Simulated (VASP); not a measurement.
# CuRhO2: X-ray absorption with a core hole, part 2 of 3

Aim: an X-ray absorption edge of CuRhO2 by the supercell core-hole method. The cell has space group R-3m. The start is a cell from a database of measured crystal structures.

VASP 6.6.1, plane waves and PAW; the level of theory is named at each step.

Still holding for the runs below: The magnetic state follows from one typed start and may not be the lowest.

So far: Starting point; Supercell without a hole.

The database entry behind the starting cell differs from later determinations by our own check (c about 0.4 % long), so it need not match the best structure at ambient conditions.

**3. L2,3 edge, Wyckoff site Cu a, full hole**

This step: supercell core-hole method, LDA, full hole, spin-polarised from a ferromagnetic start; plane waves and PAW (Cu, Rh_pv, Cu, O) (VASP 6.6.1).

One core electron is taken from the first atom, which POSCAR lists as a species of its own, and NELECT stays that of the neutral valence shell, so the cell is charged against a background. NBANDS covers the range above the edge. The first density still holds the charge taken from the core, which is what the BRMIX lines of the log report.

File INCAR:

```
SYSTEM = CuRhO2
PREC = Accurate
ENCUT = 400
EDIFF = 1E-06
NELM = 100
ISMEAR = 0
SIGMA = 0.05
LREAL = .FALSE.
ALGO = Normal
GGA = CA
NBANDS = 184
ISPIN = 2
MAGMOM = 1 0 0 0 0 1 1 1 0 0 0 0 0 0 0 0
LASPH = .TRUE.
LMAXMIX = 4
LWAVE = .FALSE.
LCHARG = .FALSE.
KPAR = 4
ICORELEVEL = 2
CLNT = 1
CLN = 2
CLL = 1
CLZ = 1
CH_LSPEC = .TRUE.
CH_NEDOS = 1500
CH_SIGMA = 0.5
NELECT = 152
```

File POSCAR:

```
CuRhO2
1.0
   -6.1500000000      0.0000000000      0.0000000000
    3.0750000000     -5.3260562334      0.0000000000
   -3.0750000000     -1.7753520778      5.7216666667
Cu Rh Cu O
1 4 3 8
Direct
    0.5000000000      0.5000000000      0.0000000000
    0.5000000000      0.0000000000      0.5000000000
    0.5000000000      0.5000000000      0.5000000000
    0.0000000000      0.0000000000      0.5000000000
    0.0000000000      0.5000000000      0.5000000000
    0.5000000000      0.0000000000      0.0000000000
    0.0000000000      0.5000000000      0.0000000000
    0.0000000000      0.0000000000      0.0000000000
    0.7220000000      0.6110000000      0.6670000000
    0.7220000000      0.1110000000      0.6670000000
    0.2220000000      0.6110000000      0.6670000000
    0.2220000000      0.1110000000      0.6670000000
    0.2780000000      0.3890000000      0.3330000000
    0.2780000000      0.8890000000      0.3330000000
    0.7780000000      0.3890000000      0.3330000000
    0.7780000000      0.8890000000      0.3330000000
```

File KPOINTS:

```
Automatic mesh
0
Gamma
4 3 3
0 0 0
```

PAW data sets: Cu, Rh_pv, Cu and O (PBE family, release 64).

Started as:

```console
$ mpirun -np 8 vasp_std
```

Output:

```text
[banner, memory and clock lines left out]
running    8 mpi-ranks, on    1 nodes
 distrk:  each k-point on    2 cores,    4 groups
 distr:  one band on    1 cores,    2 groups

 POSCAR found type information on POSCAR CuRhCuO
 POSCAR found :  4 types and      16 ions
|                                                                             |
|           W    W    AA    RRRRR   N    N  II  N    N   GGGG   !!!           |
|           W    W   A  A   R    R  NN   N  II  NN   N  G    G  !!!           |
|           W    W  A    A  R    R  N N  N  II  N N  N  G       !!!           |
|           W WW W  AAAAAA  RRRRR   N  N N  II  N  N N  G  GGG   !            |
|           WW  WW  A    A  R   R   N   NN  II  N   NN  G    G                |
|           W    W  A    A  R    R  N    N  II  N    N   GGGG   !!!           |
|                                                                             |
|     For optimal performance we recommend to set                             |
|       NCORE = 2 up to number-of-cores-per-socket                            |
|     NCORE specifies how many cores store one orbital (NPAR=cpu/NCORE).      |
|     This setting can greatly improve the performance of VASP for DFT.       |
|     The default, NCORE=1 might be grossly inefficient on modern             |
|     multi-core architectures or massively parallel machines. Do your        |
|     Unfortunately you need to use the default for GW and RPA                |
|     calculations (for HF NCORE is supported but not extensively tested      |
|     yet).                                                                   |
|                                                                             |

 [... a notice as in an earlier step ...]

 LDA part: xc-table for (Slater(with rela. corr.)+CA(PZ))
 , standard interpolation
 [... a notice as in an earlier step ...]

 POSCAR, INCAR and KPOINTS ok, starting setup
 FFT: planning ... GRIDC
 FFT: planning ... GRID_SOFT
 FFT: planning ... GRID
 WAVECAR not read
 entering main loop
       N       E                     dE             d eps       ncg     rms          rms(c)
DAV:   1     0.145860403936E+04    0.14586E+04   -0.48517E+04 16504   0.968E+02
DAV:   2    -0.172422164075E+03   -0.16310E+04   -0.14184E+04 14080   0.317E+02
DAV:   3    -0.413134598785E+03   -0.24071E+03   -0.21362E+03 15000   0.117E+02
DAV:   4    -0.425246450267E+03   -0.12112E+02   -0.11911E+02 17200   0.289E+01
DAV:   5    -0.425449424553E+03   -0.20297E+00   -0.20282E+00 16680   0.418E+00BRMIX: very serious problems
 the old and the new charge density differ
 old charge density:   153.00000 new  152.00000
BRMIX: very serious problems
 the old and the new charge density differ
 old charge density:   153.00000 new  152.00000
BRMIX: very serious problems
 the old and the new charge density differ
 old charge density:   153.00000 new  152.00000
BRMIX: very serious problems
 the old and the new charge density differ
 old charge density:   153.00000 new  152.00000
    0.617E+01
DAV:   6    -0.423536366089E+03    0.19131E+01   -0.57238E+01 19816   0.868E+01    0.325E+01
DAV:   7    -0.404411968561E+03    0.19124E+02   -0.27666E+01 19400   0.627E+01    0.191E+01
DAV:   8    -0.405194723546E+03   -0.78275E+00   -0.59661E+00 20384   0.168E+01    0.117E+01
DAV:   9    -0.404917011494E+03    0.27771E+00   -0.59267E+00 19712   0.285E+01    0.735E+00
DAV:  10    -0.404150171078E+03    0.76684E+00   -0.59308E-01 20200   0.997E+00    0.195E+00
DAV:  11    -0.404103505429E+03    0.46666E-01   -0.11159E-01 23040   0.271E+00    0.523E-01
DAV:  12    -0.404103707795E+03   -0.20237E-03   -0.25285E-02 20480   0.603E-01    0.252E-01
DAV:  13    -0.404103053750E+03    0.65404E-03   -0.14319E-03 18672   0.221E-01    0.124E-01
DAV:  14    -0.404102955804E+03    0.97946E-04   -0.28379E-04 21072   0.106E-01    0.555E-02
DAV:  15    -0.404102936372E+03    0.19432E-04   -0.72162E-05 23800   0.708E-02    0.179E-02
DAV:  16    -0.404102938573E+03   -0.22007E-05   -0.22979E-05 17712   0.164E-02    0.102E-02
DAV:  17    -0.404102937617E+03    0.95606E-06   -0.30565E-06 15960   0.195E-02
   1 F= -.40410294E+03 E0= -.40410294E+03  d E =-.621943E-09  mag=     0.0000
 Starting Core_Hole_Spec
 Ending Core_Hole_Spec
```

Run time: 1.7 min. Hardware: 8 MPI ranks of AMD EPYC 9R45, shared host; peak memory 3.2 GiB.

From OUTCAR (step 3):

```text
NELECT = 152

 ion  position               nearest neighbor table
   1  0.500  0.500  0.000-   9 1.91  13 1.91
   2  0.500  0.000  0.500-  12 2.02  16 2.02  14 2.02  10 2.02  15 2.02  11 2.02   4 3.08   4 3.08
                             5 3.08   3 3.08   3 3.08   5 3.08
   3  0.500  0.500  0.500-  11 2.02  15 2.02  13 2.02   9 2.02  12 2.02  16 2.02   5 3.08   5 3.08
                             2 3.08   2 3.08   4 3.08   4 3.08
   4  0.000  0.000  0.500-  10 2.02  14 2.02  12 2.02  16 2.02   9 2.02  13 2.02   2 3.08   2 3.08
                             5 3.08   5 3.08   3 3.08   3 3.08
   5  0.000  0.500  0.500-   9 2.02  13 2.02  11 2.02  15 2.02  14 2.02  10 2.02   3 3.08   3 3.08
                             4 3.08   4 3.08   2 3.08   2 3.08
   6  0.500  0.000  0.000-  10 1.91  14 1.91
   7  0.000  0.500  0.000-  11 1.91  15 1.91
   8  0.000  0.000  0.000-  12 1.91  16 1.91
   9  0.722  0.611  0.667-   1 1.91   5 2.02   3 2.02   4 2.02
  10  0.722  0.111  0.667-   6 1.91   4 2.02   2 2.02   5 2.02
  11  0.222  0.611  0.667-   7 1.91   3 2.02   5 2.02   2 2.02
  12  0.222  0.111  0.667-   8 1.91   2 2.02   4 2.02   3 2.02
  13  0.278  0.389  0.333-   1 1.91   5 2.02   3 2.02   4 2.02
  14  0.278  0.889  0.333-   6 1.91   4 2.02   2 2.02   5 2.02
  15  0.778  0.389  0.333-   7 1.91   3 2.02   5 2.02   2 2.02
  16  0.778  0.889  0.333-   8 1.91   2 2.02   4 2.02   3 2.02

 Found     19 irreducible k-points:

   k-points           NKPTS =     19   k-points in BZ     NKDIM =     19   number of bands    NBANDS=    184

 the core state eigenenergies are
   1-  1s  -8951.8570  2s  -1110.8620  2p   -973.6953  3s   -115.7067  3p    -72.9031

   2-  1s -23025.2621  2s  -3330.4735  2p  -2983.5561  3s   -587.6399  3p   -473.6354
       3d   -291.4996  4s    -72.8470
   3-  1s -23025.2559  2s  -3330.4653  2p  -2983.5478  3s   -587.6391  3p   -473.6345
       3d   -291.4979  4s    -72.8616
   4-  1s -23025.2559  2s  -3330.4653  2p  -2983.5478  3s   -587.6391  3p   -473.6345
       3d   -291.4979  4s    -72.8616
   5-  1s -23025.2559  2s  -3330.4653  2p  -2983.5478  3s   -587.6391  3p   -473.6345
       3d   -291.4979  4s    -72.8616
   6-  1s  -8842.5679  2s  -1054.7527  2p   -909.2292  3s   -106.1767  3p    -63.5346

   7-  1s  -8842.5679  2s  -1054.7527  2p   -909.2292  3s   -106.1767  3p    -63.5346

   8-  1s  -8842.5679  2s  -1054.7527  2p   -909.2292  3s   -106.1767  3p    -63.5346

   9-  1s   -501.7625
  10-  1s   -501.6955
  11-  1s   -501.6955
  12-  1s   -501.6955
  13-  1s   -501.7625
  14-  1s   -501.6955
  15-  1s   -501.6955
  16-  1s   -501.6955

 E-fermi :   6.0874

 spin component 1
 k-point     1 :       0.0000    0.0000    0.0000
  band No.  band energies     occupation
    ...
     72       5.0738      1.00000
     73       5.1274      1.00000
     74       5.3553      1.00000
     75       5.5437      1.00000
     76       5.5437      1.00000
     77       7.2129      0.00000
     78       7.5703      0.00000
     79       7.7260      0.00000
     80       7.7260      0.00000
     81       7.9605      0.00000
    ...

 k-point     2 :       0.2500    0.0000   -0.0000
  band No.  band energies     occupation
    ...
     72       5.2358      1.00000
     73       5.3089      1.00000
     74       5.4077      1.00000
     75       5.5146      1.00000
     76       5.5857      1.00000
     77       6.6381      0.00000
     78       7.2941      0.00000
     79       7.3029      0.00000
     80       7.5118      0.00000
     81       8.3788      0.00000
    ...

 k-point     3 :       0.5000    0.0000   -0.0000
  band No.  band energies     occupation
    ...
     72       5.4019      1.00000
     73       5.5266      1.00000
     74       5.5277      1.00000
     75       5.6577      1.00000
     76       5.6766      1.00000
     77       6.8050      0.00000
     78       7.3679      0.00000
     79       7.4099      0.00000
     80       7.5305      0.00000
     81       7.9125      0.00000
    ...

 k-point     4 :       0.0000    0.3333    0.0000
  band No.  band energies     occupation
    ...
     72       5.2162      1.00000
     73       5.3132      1.00000
     74       5.4050      1.00000
     75       5.5571      1.00000
     76       5.5830      1.00000
     77       6.2840      0.00000
     78       7.2036      0.00000
     79       7.3996      0.00000
     80       7.4560      0.00000
     81       8.2965      0.00000
    ...

  Total      -21.2312685    -21.2312685    -32.6638255     -0.0000000      0.0000000      0.0000000
  in kB     -181.5027080   -181.5027080   -279.2378033     -0.0000000      0.0000000      0.0000000
  external PRESSURE =    -214.0810731 kB  Pullay stress =       0.0000000 kB

 POSITION                                       TOTAL-FORCE (eV/Angst)
 -----------------------------------------------------------------------------------
     -1.53750     -2.66303      0.00000        -0.000000      0.000000      0.000000
     -4.61250     -0.88768      2.86083        -0.000000      0.000000      0.000000
     -3.07500     -3.55070      2.86083        -0.000000      0.000000      0.000000
     -1.53750     -0.88768      2.86083        -0.000000      0.000000      0.000000
      0.00000     -3.55070      2.86083        -0.000000      0.000000      0.000000
     -3.07500      0.00000      0.00000        -0.000000      0.000000      0.000000
      1.53750     -2.66303      0.00000        -0.000000      0.000000      0.000000
      0.00000      0.00000      0.00000        -0.000000      0.000000      0.000000
     -4.61250     -4.43838      3.81635         0.000000     -0.000000      0.460518
     -6.15000     -1.77535      3.81635         0.071249      0.041136      1.225344
     -1.53750     -4.43838      3.81635        -0.000000     -0.082272      1.225344
     -3.07500     -1.77535      3.81635        -0.071249      0.041136      1.225344
     -1.53750     -2.66303      1.90532        -0.000000      0.000000     -0.460518
      0.00000     -5.32606      1.90532        -0.071249     -0.041136     -1.225344
     -4.61250     -2.66303      1.90532         0.000000      0.082272     -1.225344
     -3.07500     -5.32606      1.90532         0.071249     -0.041136     -1.225344
 -----------------------------------------------------------------------------------
    total drift:                                0.000000     -0.000000      0.000000

  FREE ENERGIE OF THE ION-ELECTRON SYSTEM (eV)
  ---------------------------------------------------
  free  energy   TOTEN  =      -404.1029376169 eV

  energy  without entropy=     -404.1029376163  energy(sigma->0) =     -404.10293762

[... 7 parts as in an earlier step ...]

[... 7 further parts left out ...]
```

Numbers from this step:

```yaml
free_energy_toten: -404.1029 eV
fermi_energy: 6.087 eV
```

Smoothed further by a Gaussian, to a width of roughly 1 to 1.2 eV in all; heights scale with one over the cell volume; the energy axis is the program's own, and the fall at its high end is where NBANDS ends. Imaginary dielectric function times 10^5 against photon energy; read off at these points:

```csv
photon energy (eV),xx,zz
920.0,0,0
921.0,5.3e-4,0.00171
922.0,0.100,0.212
923.0,2.55,2.81
924.0,6.28,6.33
925.0,4.35,5.13
926.0,3.83,3.80
927.0,1.84,0.404
928.0,5.22,0.214
928.6,6.73,0.223
929.0,6.32,0.250
930.0,4.85,0.637
931.0,4.18,1.50
932.0,5.72,2.96
933.0,4.79,3.86
934.0,5.12,5.59
935.0,4.52,4.22
936.0,3.66,3.23
937.0,4.31,3.65
938.0,4.89,5.64
939.0,3.63,3.56
940.0,5.19,4.81
941.0,9.19,9.01
942.0,10.5,7.43
943.0,13.1,9.23
944.0,10.3,6.69
945.0,8.02,5.91
946.0,7.04,4.17
947.0,7.16,7.59
948.0,11.1,15.0
948.2,11.2,15.6
948.4,11.2,15.7
949.0,10.1,13.4
950.0,8.79,8.58
951.0,7.71,10.9
952.0,5.28,9.43
953.0,4.88,8.59
954.0,4.63,7.30
955.0,5.12,7.18
956.0,4.33,5.37
957.0,1.66,2.34
958.0,0.0697,0.103
959.0,1.0e-4,1.5e-4
```

The smoothed xx curve reaches a tenth of its top at about 923 eV.

(Part 2 of 3 ends here.)

[Lines on the potential files, build, host, timing and source positions are cut from VASP's logs without a mark.]

[Logs are printed without paths, hosts, clocks, repeated set-up lines and the standing remarks that a program may print on its own settings, such as how far it seeks lower states.]

[Hosts, paths, dates, database ids (printed as entryN), source tags and the programs' standing remarks are cut or masked in the printed files.]
